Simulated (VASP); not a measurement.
# H on the Cu site in a supercell of Cu2O (Cuprite), part 2 of 3

How easily does H on the Cu site form in Cu2O (Cuprite)? The host is relaxed first, then a supercell is run with and without the defect. The start is a cell from a database of measured crystal structures.

VASP 6.6.1, plane waves and PAW; the level of theory is named at each step.

So far. Step 7 (Relaxing the atoms): The run ended after 4 ionic steps, 0.022 eV below its first step, once the forces on the free atoms met EDIFFG = -0.03. Step 7 (Relaxing the atoms): Energy at zero smearing: -9.86164 eV.

The database entry behind the starting cell differs from later determinations by our own check (0.1 to 0.3 % short, probably kX units), so it need not match the best structure at ambient conditions.

## (9) Going on with the relaxation, charge 0

The relaxation goes on from its last finished geometry.

Contents of INCAR:

```
SYSTEM = Cu15HO8
PREC = Normal
ENCUT = 400
EDIFF = 1E-05
NELM = 120
ISMEAR = 0
SIGMA = 0.05
LREAL = Auto
ALGO = Fast
GGA = PE
NBANDS = 132
LORBIT = 11
LWAVE = True
LCHARG = .TRUE.
NCORE = 4
IBRION = 1
NSW = 50
ISIF = 2
EDIFFG = -0.03
POTIM = 0.3
MAXMIX = 40
ISYM = 0
```

Contents of POSCAR:

```
Cu15HO8
1.0
   -4.3088677702      4.3088677702      4.3088677702
    4.3088677702     -4.3088677702      4.3088677702
    4.3088677702      4.3088677702     -4.3088677702
H Cu O
1 15 8
Direct
    0.5009464060      0.8015447042      0.5007004495
    0.9994595327      0.2492610514      0.5005705487
    0.0024082024      0.7506461023      0.0020866968
    0.5008922992      0.2493273701      0.9992992023
    0.5008158866      0.5259769329      0.7373827479
    0.0247212332      0.0125671741      0.7648180449
    0.9771092688      0.4888492400      0.2412628806
    0.5009753187      0.9616983512      0.2501719836
    0.7377872942      0.5260430392      0.5007431058
    0.2502373636      0.9615419228      0.5005976465
    0.2414167820      0.4887862565      0.9768260626
    0.7653401713      0.0126630301      0.0245232232
    0.2640869049      0.2889820876      0.2637227979
    0.7601427553      0.7482668616      0.2361102536
    0.7515267832      0.2122071983      0.7513891139
    0.2366534482      0.7483996290      0.7601676952
    0.5009680165      0.5620281644      0.5009231069
    0.0114411360      0.9981508355      0.5005121108
    0.9901288418      0.4874516701      0.9899525411
    0.5010763316      0.9981884552      0.0114225098
    0.0204871011      0.0172060311      0.0200766177
    0.5008092850      0.4975320836      0.9809542596
    0.5011374791      0.9379278449      0.5010535758
    0.9815105385      0.4978884339      0.5008161053
```

Contents of KPOINTS:

```
Automatic mesh
0
Gamma
2 2 2
0 0 0
```

PAW data sets: H, Cu and O (PBE family, release 64).

Command:

```bash
$ mpirun -np 4 vasp_std
```

The job ended after 2.4 min (4 MPI ranks of AMD EPYC 7R43, shared host; peak memory 0.59 GiB; 9.4 min of CPU time).

No atom moved by 0.005 Å in the relaxation.

This step gave:

| Item | Value |
| --- | --- |
| electronic cycles | 27 |
| electrons | 214 |
| free energy (TOTEN) | -109.2105 eV |
| Fermi energy | 4.092 eV |

Valence density in the bc plane at fractional x = 0.500, through the centre, with atoms of H and Cu and O within 0.45 Å of it. It is the smooth field of the valence electrons, not physical close to the nuclei.

Values in e/Å³, 11 rows by 16 columns, each cell a mean:
```
 2  1  1  6  6  1  1  4  4  1  0  0  0  0  1  3
 0  0  0  0  0  0  0  1  1  1  0  0  0  0  0  0
 0  0  0  0  0  0  0  3 12  7  1  0  0  0  0  0
 0  0  0  0  0  0  0  3  6  2  0  0  0  0  0  0
 1  0  0  0  0  0  0  0  2  3  1  0  0  0  1  3
 2  0  0  0  0  0  0  1  5  6  2  0  1  2  5  6
 1  0  0  0  0  0  0  1  1  1  0  0  0  1  1  1
 5  1  0  0  0  0  0  0  0  0  0  0  0  0  2  7
 4  0  0  0  0  0  0  0  0  0  0  0  0  1  5 11
 1  1  0  0  1  1  0  0  0  0  0  0  0  0  1  1
 6  2  1  6 11  3  1  3  4  2  0  0  0  0  1  4
```
Columns run along b (7.5 Å), rows up along c (7.5 Å). Atoms in or near the plane, at fractional coordinates: H at (0.80, 0.50), Cu at (0.25, 0.00), Cu at (0.53, 0.74), Cu at (0.96, 0.25), O at (0.56, 0.50), O at (0.00, 0.01), O at (0.50, 0.98), O at (0.94, 0.50).

The run ended after 4 ionic steps, 0.000 eV below its first step, once the forces on the free atoms met EDIFFG = -0.03.

The 2 first neighbours (O) lie 1.87 Å from the site in the perfect crystal and 1.40 Å on average after the relaxation (-24.8 %, spread from 1.02 to 1.79 Å).

## (10) The defect cell, charge 1, spin collinear

This step: PBE, spin-polarised, with small moments to start from; plane waves and PAW (H, Cu, O) (VASP 6.6.1).

This cell carries charge +1, set by NELECT and balanced by a uniform background.

Contents of INCAR:

```
SYSTEM = Cu15HO8
PREC = Normal
ENCUT = 400
EDIFF = 1E-05
NELM = 120
ISMEAR = 0
SIGMA = 0.05
LREAL = Auto
ALGO = Fast
GGA = PE
NELECT = 213
NBANDS = 144
ISPIN = 2
MAGMOM = 0.6 0 0 0 0 0 0 0 0 0 0.6 0 0 0 0 0 0.6 0 0 0 0 0 0.6 0
LMAXMIX = 4
LORBIT = 11
LWAVE = True
LCHARG = .FALSE.
NCORE = 4
IBRION = 2
NSW = 50
ISIF = 2
EDIFFG = -0.03
POTIM = 0.4
MAXMIX = 40
ISYM = 0
```

Contents of POSCAR:

```
Cu15HO8
1.0
   -4.3088677702      4.3088677702      4.3088677702
    4.3088677702     -4.3088677702      4.3088677702
    4.3088677702      4.3088677702     -4.3088677702
H Cu O
1 15 8
Direct
    0.5040105300      0.7523533600      0.5040632600
    0.0000000000      0.2500000000      0.5000000000
    0.0000000000      0.7500000000      0.0000000000
    0.5000000000      0.2500000000      0.0000000000
    0.4977545300      0.4957579100      0.7468691400
    0.0000000000      0.0000000000      0.7500000000
    0.9991330100      0.4973063700      0.2463826900
    0.5080094900      0.0025451700      0.2535454600
    0.7428155700      0.4899535000      0.4839859000
    0.2515002700      0.9992868100      0.4992740100
    0.2448143300      0.5060580900      0.0035014500
    0.7500000000      0.0000000000      0.0000000000
    0.2448457100      0.2487936200      0.2424733800
    0.7433489100      0.7480010600      0.2461068500
    0.7500000000      0.2500000000      0.7500000000
    0.2483613800      0.7485699000      0.7504562800
    0.5042192600      0.5031838900      0.5051692800
    0.0000000000      0.0000000000      0.5000000000
    0.0000000000      0.5000000000      0.0000000000
    0.5000000000      0.0000000000      0.0000000000
    0.0000000000      0.0000000000      0.0000000000
    0.5000000000      0.5000000000      0.0000000000
    0.4969042900      0.9950800900      0.5034638700
    0.0000000000      0.5000000000      0.5000000000
```

KPOINTS is that of step 9.

Command:

```bash
$ mpirun -np 4 vasp_std
```

It took 51 min on 4 MPI ranks; peak memory 0.77 GiB.

The run was stopped at its time limit, and its numbers are not used.

## (11) The defect cell, charge -1, spin collinear

This cell carries charge -1, set by NELECT and balanced by a uniform background.

Changes to INCAR since step 10:

```diff
@@ -10,4 +10,4 @@
 GGA = PE
-NELECT = 213
-NBANDS = 144
+NELECT = 215
+NBANDS = 145
 ISPIN = 2
```

POSCAR is that of step 10.

KPOINTS is that of step 10.

Command:

```bash
$ mpirun -np 4 vasp_std
```

Run time: 50 min. Hardware: 4 MPI ranks; peak memory 0.79 GiB.

The run was stopped at its time limit, and its numbers are not used.

## (12) Relaxing the defect, charge 2

This step: PBE, no spin polarisation; plane waves and PAW (H, Cu, O) (VASP 6.6.1).

This cell carries charge +2, set by NELECT and balanced by a uniform background.

Changes to INCAR since step 11:

```diff
@@ -10,7 +10,4 @@
 GGA = PE
-NELECT = 215
-NBANDS = 145
-ISPIN = 2
-MAGMOM = 0.6 0 0 0 0 0 0 0 0 0 0.6 0 0 0 0 0 0.6 0 0 0 0 0 0.6 0
-LMAXMIX = 4
+NELECT = 212
+NBANDS = 131
 LORBIT = 11
```

POSCAR is that of step 11.

KPOINTS is that of step 11.

Command:

```bash
$ mpirun -np 4 vasp_std
```

The job ended after 30 min (4 MPI ranks; peak memory 0.65 GiB).

The steps of the relaxation (22 of 50):

```csv
step,energy less that of the first step (eV),largest force (eV/Å)
1,0.0000,1.6572
3,-0.2998,1.4910
6,8.8304,51.8157
8,-1.3625,1.0970
10,-1.5312,1.9897
13,-2.2208,1.2524
15,-2.2743,1.3666
17,-2.3738,0.4169
20,-2.3886,0.1759
22,-2.3919,0.3396
24,-2.3998,0.1473
27,-2.4046,0.1405
29,-2.4083,0.2635
31,-2.4124,0.1233
34,-2.4166,0.3711
36,-2.4206,0.1084
38,-2.4218,0.0987
41,-2.4257,0.1330
43,-2.4289,0.1540
45,-2.4303,0.0690
48,-2.4313,0.0725
50,-2.4326,0.1229
```

The atoms that moved most (Å):

```csv
atom,dx,dy,dz,length
H1,0.284,-0.325,0.285,0.517
O17,0.162,-0.212,0.171,0.317
O23,-0.215,0.175,-0.152,0.316
Cu15,-0.121,0.142,-0.122,0.223
Cu8,-0.141,0.077,-0.151,0.220
Cu9,0.204,-0.071,0.038,0.219
Cu10,-0.106,0.109,-0.156,0.218
Cu5,0.057,-0.124,0.139,0.195
```

Final coordinates:

```xyz
24
Lattice="-4.3089 4.3089 4.3089 4.3089 -4.3089 4.3089 4.3089 4.3089 -4.3089" Properties=species:S:1:pos:R:3 pbc="T T T"
H     3.5257    0.7769    3.5265
Cu    3.2279    1.0752   -1.1024
Cu    3.2253   -3.2091    3.2268
Cu   -1.1019    1.0785    3.2277
Cu    3.2666    3.1023    1.2021
Cu    3.2265    3.3207   -3.1826
Cu   -1.0812    3.1792    5.2907
Cu   -1.2264    3.3475    0.9565
Cu    1.1996    3.1036    3.2640
Cu    5.2678   -0.9619    3.0820
Cu    0.9838   -1.1298    3.2310
Cu   -3.1833    3.3182    3.2284
Cu    1.1971    1.0360    1.1974
Cu    0.9846    1.0732    5.4337
Cu    0.9559    5.5284    0.9549
Cu    5.4343    1.0740    0.9836
O     2.3344    1.9695    2.3350
O     2.1115    2.1909   -2.1560
O     2.1107   -2.1571    2.1117
O    -2.1546    2.1986    2.1107
O     0.0497    0.0836    0.0469
O    -0.0852   -0.0506    4.3571
O     4.1009    0.1981    4.1071
O     4.3518   -0.0522   -0.0899
```

The run used up its steps with a largest force of 0.12 eV/Å at its last finished step, so it is continued.

## (13) Going on with the relaxation, charge 2

This cell carries charge +2, set by NELECT and balanced by a uniform background.

Changes to INCAR since step 12:

```diff
@@ -16,3 +16,3 @@
 NCORE = 4
-IBRION = 2
+IBRION = 1
 NSW = 50
@@ -20,3 +20,3 @@
 EDIFFG = -0.03
-POTIM = 0.4
+POTIM = 0.3
 MAXMIX = 40
```

Contents of POSCAR:

```
Cu15HO8
1.0
   -4.3088677702      4.3088677702      4.3088677702
    4.3088677702     -4.3088677702      4.3088677702
    4.3088677702      4.3088677702     -4.3088677702
H Cu O
1 15 8
Direct
    0.4993625216      0.8183365182      0.4992781914
    0.9968517692      0.2466492654      0.4993345046
    0.0020587743      0.7487041188      0.0018771914
    0.4996906516      0.2466694124      0.9972839616
    0.4994757091      0.5185398120      0.7390386793
    0.0160284581      0.0050991405      0.7597358414
    0.9828504450      0.4884698669      0.2434569903
    0.4994430429      0.9686785269      0.2461321344
    0.7388969835      0.5179528077      0.4993478785
    0.2460180437      0.9689060107      0.4996489534
    0.2438167370      0.4890760346      0.9830506240
    0.7596661413      0.0052317527      0.0156572260
    0.2591588811      0.2778603500      0.2591241885
    0.7550540162      0.7447741882      0.2387845317
    0.7523156291      0.2217288984      0.7524341265
    0.2387569645      0.7447287216      0.7552145611
    0.4994936018      0.5418413376      0.4994214464
    0.0040458911      0.9948325883      0.4992437963
    0.9947332522      0.4899721153      0.9946183759
    0.5000581688      0.9949108915      0.0051105262
    0.0151437312      0.0112099240      0.0154775090
    0.4997199249      0.4957062611      0.9842376776
    0.4995695680      0.9524561189      0.4988573820
    0.9835083737      0.4945551083      0.4989252726
```

KPOINTS is that of step 12.

Command:

```bash
$ mpirun -np 4 vasp_std
```

It took 2.9 min on 4 MPI ranks; peak memory 0.59 GiB; 12 min of CPU time.

The steps of the relaxation:

```csv
step,energy less that of the first step (eV),largest force (eV/Å)
1,0.0000,0.1253
2,-0.0019,0.0489
3,-0.0023,0.0501
4,-0.0025,0.0484
5,-0.0027,0.0197
```

Final coordinates:

```cif
data_structure
_symmetry_space_group_name_H-M 'P 1'
_symmetry_Int_Tables_number 1
_cell_length_a 7.4632
_cell_length_b 7.4632
_cell_length_c 7.4632
_cell_angle_alpha 109.471
_cell_angle_beta 109.471
_cell_angle_gamma 109.471
_cell_volume 320.00
loop_
_atom_site_label
_atom_site_type_symbol
_atom_site_fract_x
_atom_site_fract_y
_atom_site_fract_z
_atom_site_occupancy
H1 H 0.49936 0.81879 0.49924 1
Cu2 Cu 0.99679 0.24638 0.49937 1
Cu3 Cu 0.00212 0.74892 0.00199 1
Cu4 Cu 0.49966 0.24657 0.99714 1
Cu5 Cu 0.49947 0.51795 0.73904 1
Cu6 Cu 0.01583 0.00488 0.76003 1
Cu7 Cu 0.98300 0.48841 0.24357 1
Cu8 Cu 0.49944 0.96885 0.24630 1
Cu9 Cu 0.73885 0.51746 0.49933 1
Cu10 Cu 0.24632 0.96904 0.49956 1
Cu11 Cu 0.24392 0.48890 0.98318 1
Cu12 Cu 0.75999 0.00498 0.01558 1
Cu13 Cu 0.25975 0.27800 0.25973 1
Cu14 Cu 0.75500 0.74454 0.23884 1
Cu15 Cu 0.75239 0.22198 0.75245 1
Cu16 Cu 0.23873 0.74441 0.75505 1
O17 O 0.49930 0.54198 0.49925 1
O18 O 0.00425 0.99511 0.49942 1
O19 O 0.99458 0.49006 0.99448 1
O20 O 0.49945 0.99507 0.00437 1
O21 O 0.01479 0.01075 0.01477 1
O22 O 0.49954 0.49555 0.98400 1
O23 O 0.49929 0.95296 0.49930 1
O24 O 0.98388 0.49535 0.49932 1
```

Numbers from this step:

```
electronic cycles       : 36
electrons               : 212
free energy (TOTEN)     : -116.6376 eV
energy at zero smearing : -116.6272 eV
Fermi energy            : 3.533 eV
```

The run ended after 5 ionic steps, 0.003 eV below its first step, once the forces on the free atoms met EDIFFG = -0.03.

H left its start by 0.52 Å, and its nearest neighbours now lie at 1.00, 2.07 and 2.50 Å.

Levels at the Fermi energy are partly filled: the carrier is shared among close levels or spread over a band.

## (14) The defect cell, charge -2

This cell carries charge -2, set by NELECT and balanced by a uniform background.

Contents of INCAR:

```
SYSTEM = Cu15HO8
PREC = Normal
ENCUT = 400
EDIFF = 1E-05
NELM = 120
ISMEAR = 0
SIGMA = 0.05
LREAL = Auto
ALGO = Fast
GGA = PE
NELECT = 216
NBANDS = 133
LORBIT = 11
LWAVE = True
LCHARG = .FALSE.
NCORE = 4
IBRION = 2
NSW = 50
ISIF = 2
EDIFFG = -0.03
POTIM = 0.4
MAXMIX = 40
ISYM = 0
```

Contents of POSCAR:

```
Cu15HO8
1.0
   -4.3088677702      4.3088677702      4.3088677702
    4.3088677702     -4.3088677702      4.3088677702
    4.3088677702      4.3088677702     -4.3088677702
H Cu O
1 15 8
Direct
    0.4967422600      0.7492201800      0.4988383400
    0.0000000000      0.2500000000      0.5000000000
    0.0000000000      0.7500000000      0.0000000000
    0.5000000000      0.2500000000      0.0000000000
    0.4988261800      0.5004391000      0.7460976800
    0.0000000000      0.0000000000      0.7500000000
    0.9998231200      0.5033708100      0.2473353300
    0.5025798200      0.0020836300      0.2518053700
    0.7598861800      0.5036411400      0.4992077600
    0.2387409800      0.9890576600      0.4882758500
    0.2542020000      0.5066832000      0.0033773600
    0.7500000000      0.0000000000      0.0000000000
    0.2490905200      0.2454762700      0.2524323100
    0.7571168100      0.7548025200      0.2493771500
    0.7500000000      0.2500000000      0.7500000000
    0.2537922100      0.7579845300      0.7525561200
    0.5075311800      0.4970839300      0.4974099700
    0.0000000000      0.0000000000      0.5000000000
    0.0000000000      0.5000000000      0.0000000000
    0.5000000000      0.0000000000      0.0000000000
    0.0000000000      0.0000000000      0.0000000000
    0.5000000000      0.5000000000      0.0000000000
    0.4957000100      0.9988470100      0.4862014100
    0.0000000000      0.5000000000      0.5000000000
```

KPOINTS is that of step 13.

Command:

```bash
$ mpirun -np 4 vasp_std
```

The job ended after 27 min (4 MPI ranks; peak memory 0.64 GiB).

The steps of the relaxation (22 of 50):

```csv
step,energy less that of the first step (eV),largest force (eV/Å)
1,0.0000,1.5859
3,-0.1654,0.5612
6,-0.2520,0.5730
8,-0.3515,1.6755
10,-0.3806,1.7803
13,-0.7793,2.8764
15,-0.8146,3.0147
17,-0.9110,3.0642
20,-1.3321,1.8405
22,-1.6540,0.9780
24,-1.6947,0.9105
27,-1.8110,0.6846
29,-1.8498,0.6549
31,-1.8926,0.3855
34,-1.9645,0.2346
36,-1.9903,0.2609
38,-2.0321,0.1956
41,-2.0512,0.4208
43,-2.0594,0.1837
45,-2.0602,0.2479
48,-2.0783,0.1121
50,-2.0827,0.2988
```

The atoms that moved most (Å):

```csv
atom,dx,dy,dz,length
O23,-0.379,0.486,-0.451,0.764
Cu10,0.041,0.036,0.428,0.432
Cu8,0.409,-0.047,0.038,0.413
Cu15,-0.009,-0.394,0.037,0.396
O17,0.260,-0.241,0.166,0.391
Cu11,-0.155,-0.086,-0.065,0.189
Cu9,0.091,-0.085,-0.138,0.186
Cu6,-0.045,0.119,0.104,0.164
```

Final coordinates:

```cif
data_structure
_symmetry_space_group_name_H-M 'P 1'
_symmetry_Int_Tables_number 1
_cell_length_a 7.4632
_cell_length_b 7.4632
_cell_length_c 7.4632
_cell_angle_alpha 109.471
_cell_angle_beta 109.471
_cell_angle_gamma 109.471
_cell_volume 320.00
loop_
_atom_site_label
_atom_site_type_symbol
_atom_site_fract_x
_atom_site_fract_y
_atom_site_fract_z
_atom_site_occupancy
H1 H 0.49903 0.76660 0.49918 1
Cu2 Cu 0.99423 0.24424 0.49947 1
Cu3 Cu 0.00551 0.74851 0.00363 1
Cu4 Cu 0.50065 0.24396 0.99589 1
Cu5 Cu 0.50086 0.49872 0.73426 1
Cu6 Cu 0.02584 0.00679 0.75860 1
Cu7 Cu 0.97694 0.48106 0.23329 1
Cu8 Cu 0.50153 0.05395 0.29380 1
Cu9 Cu 0.73391 0.49808 0.49981 1
Cu10 Cu 0.29261 0.04347 0.49720 1
Cu11 Cu 0.23667 0.48115 0.97532 1
Cu12 Cu 0.76102 0.00554 0.02346 1
Cu13 Cu 0.26582 0.26485 0.26481 1
Cu14 Cu 0.76547 0.74595 0.23831 1
Cu15 Cu 0.70856 0.25325 0.70331 1
Cu16 Cu 0.24139 0.74679 0.76361 1
O17 O 0.49886 0.54655 0.49964 1
O18 O 0.01345 0.99546 0.49831 1
O19 O 0.98795 0.48200 0.98493 1
O20 O 0.50144 0.99532 0.01174 1
O21 O 0.00804 0.00582 0.00560 1
O22 O 0.50075 0.49802 0.99169 1
O23 O 0.49978 0.90249 0.49864 1
O24 O 0.99373 0.50010 0.49840 1
```

The run used up its steps with a largest force of 0.30 eV/Å at its last finished step, so it is continued.

(Part 2 of 3 ends here.)

[Lines on the potential files, build, host, timing and source positions are cut from VASP's logs without a mark.]

[Logs are printed without paths, hosts, clocks, repeated set-up lines and the standing remarks that a program may print on its own settings, such as how far it seeks lower states.]

[Hosts, paths, dates, database ids (printed as entryN), source tags and the programs' standing remarks are cut or masked in the printed files.]

[Runs that stopped without an error message from VASP are left out.]

[In band tables of VASP the shares of atoms and orbitals are scaled to a sum of 1 inside the atoms' spheres.]
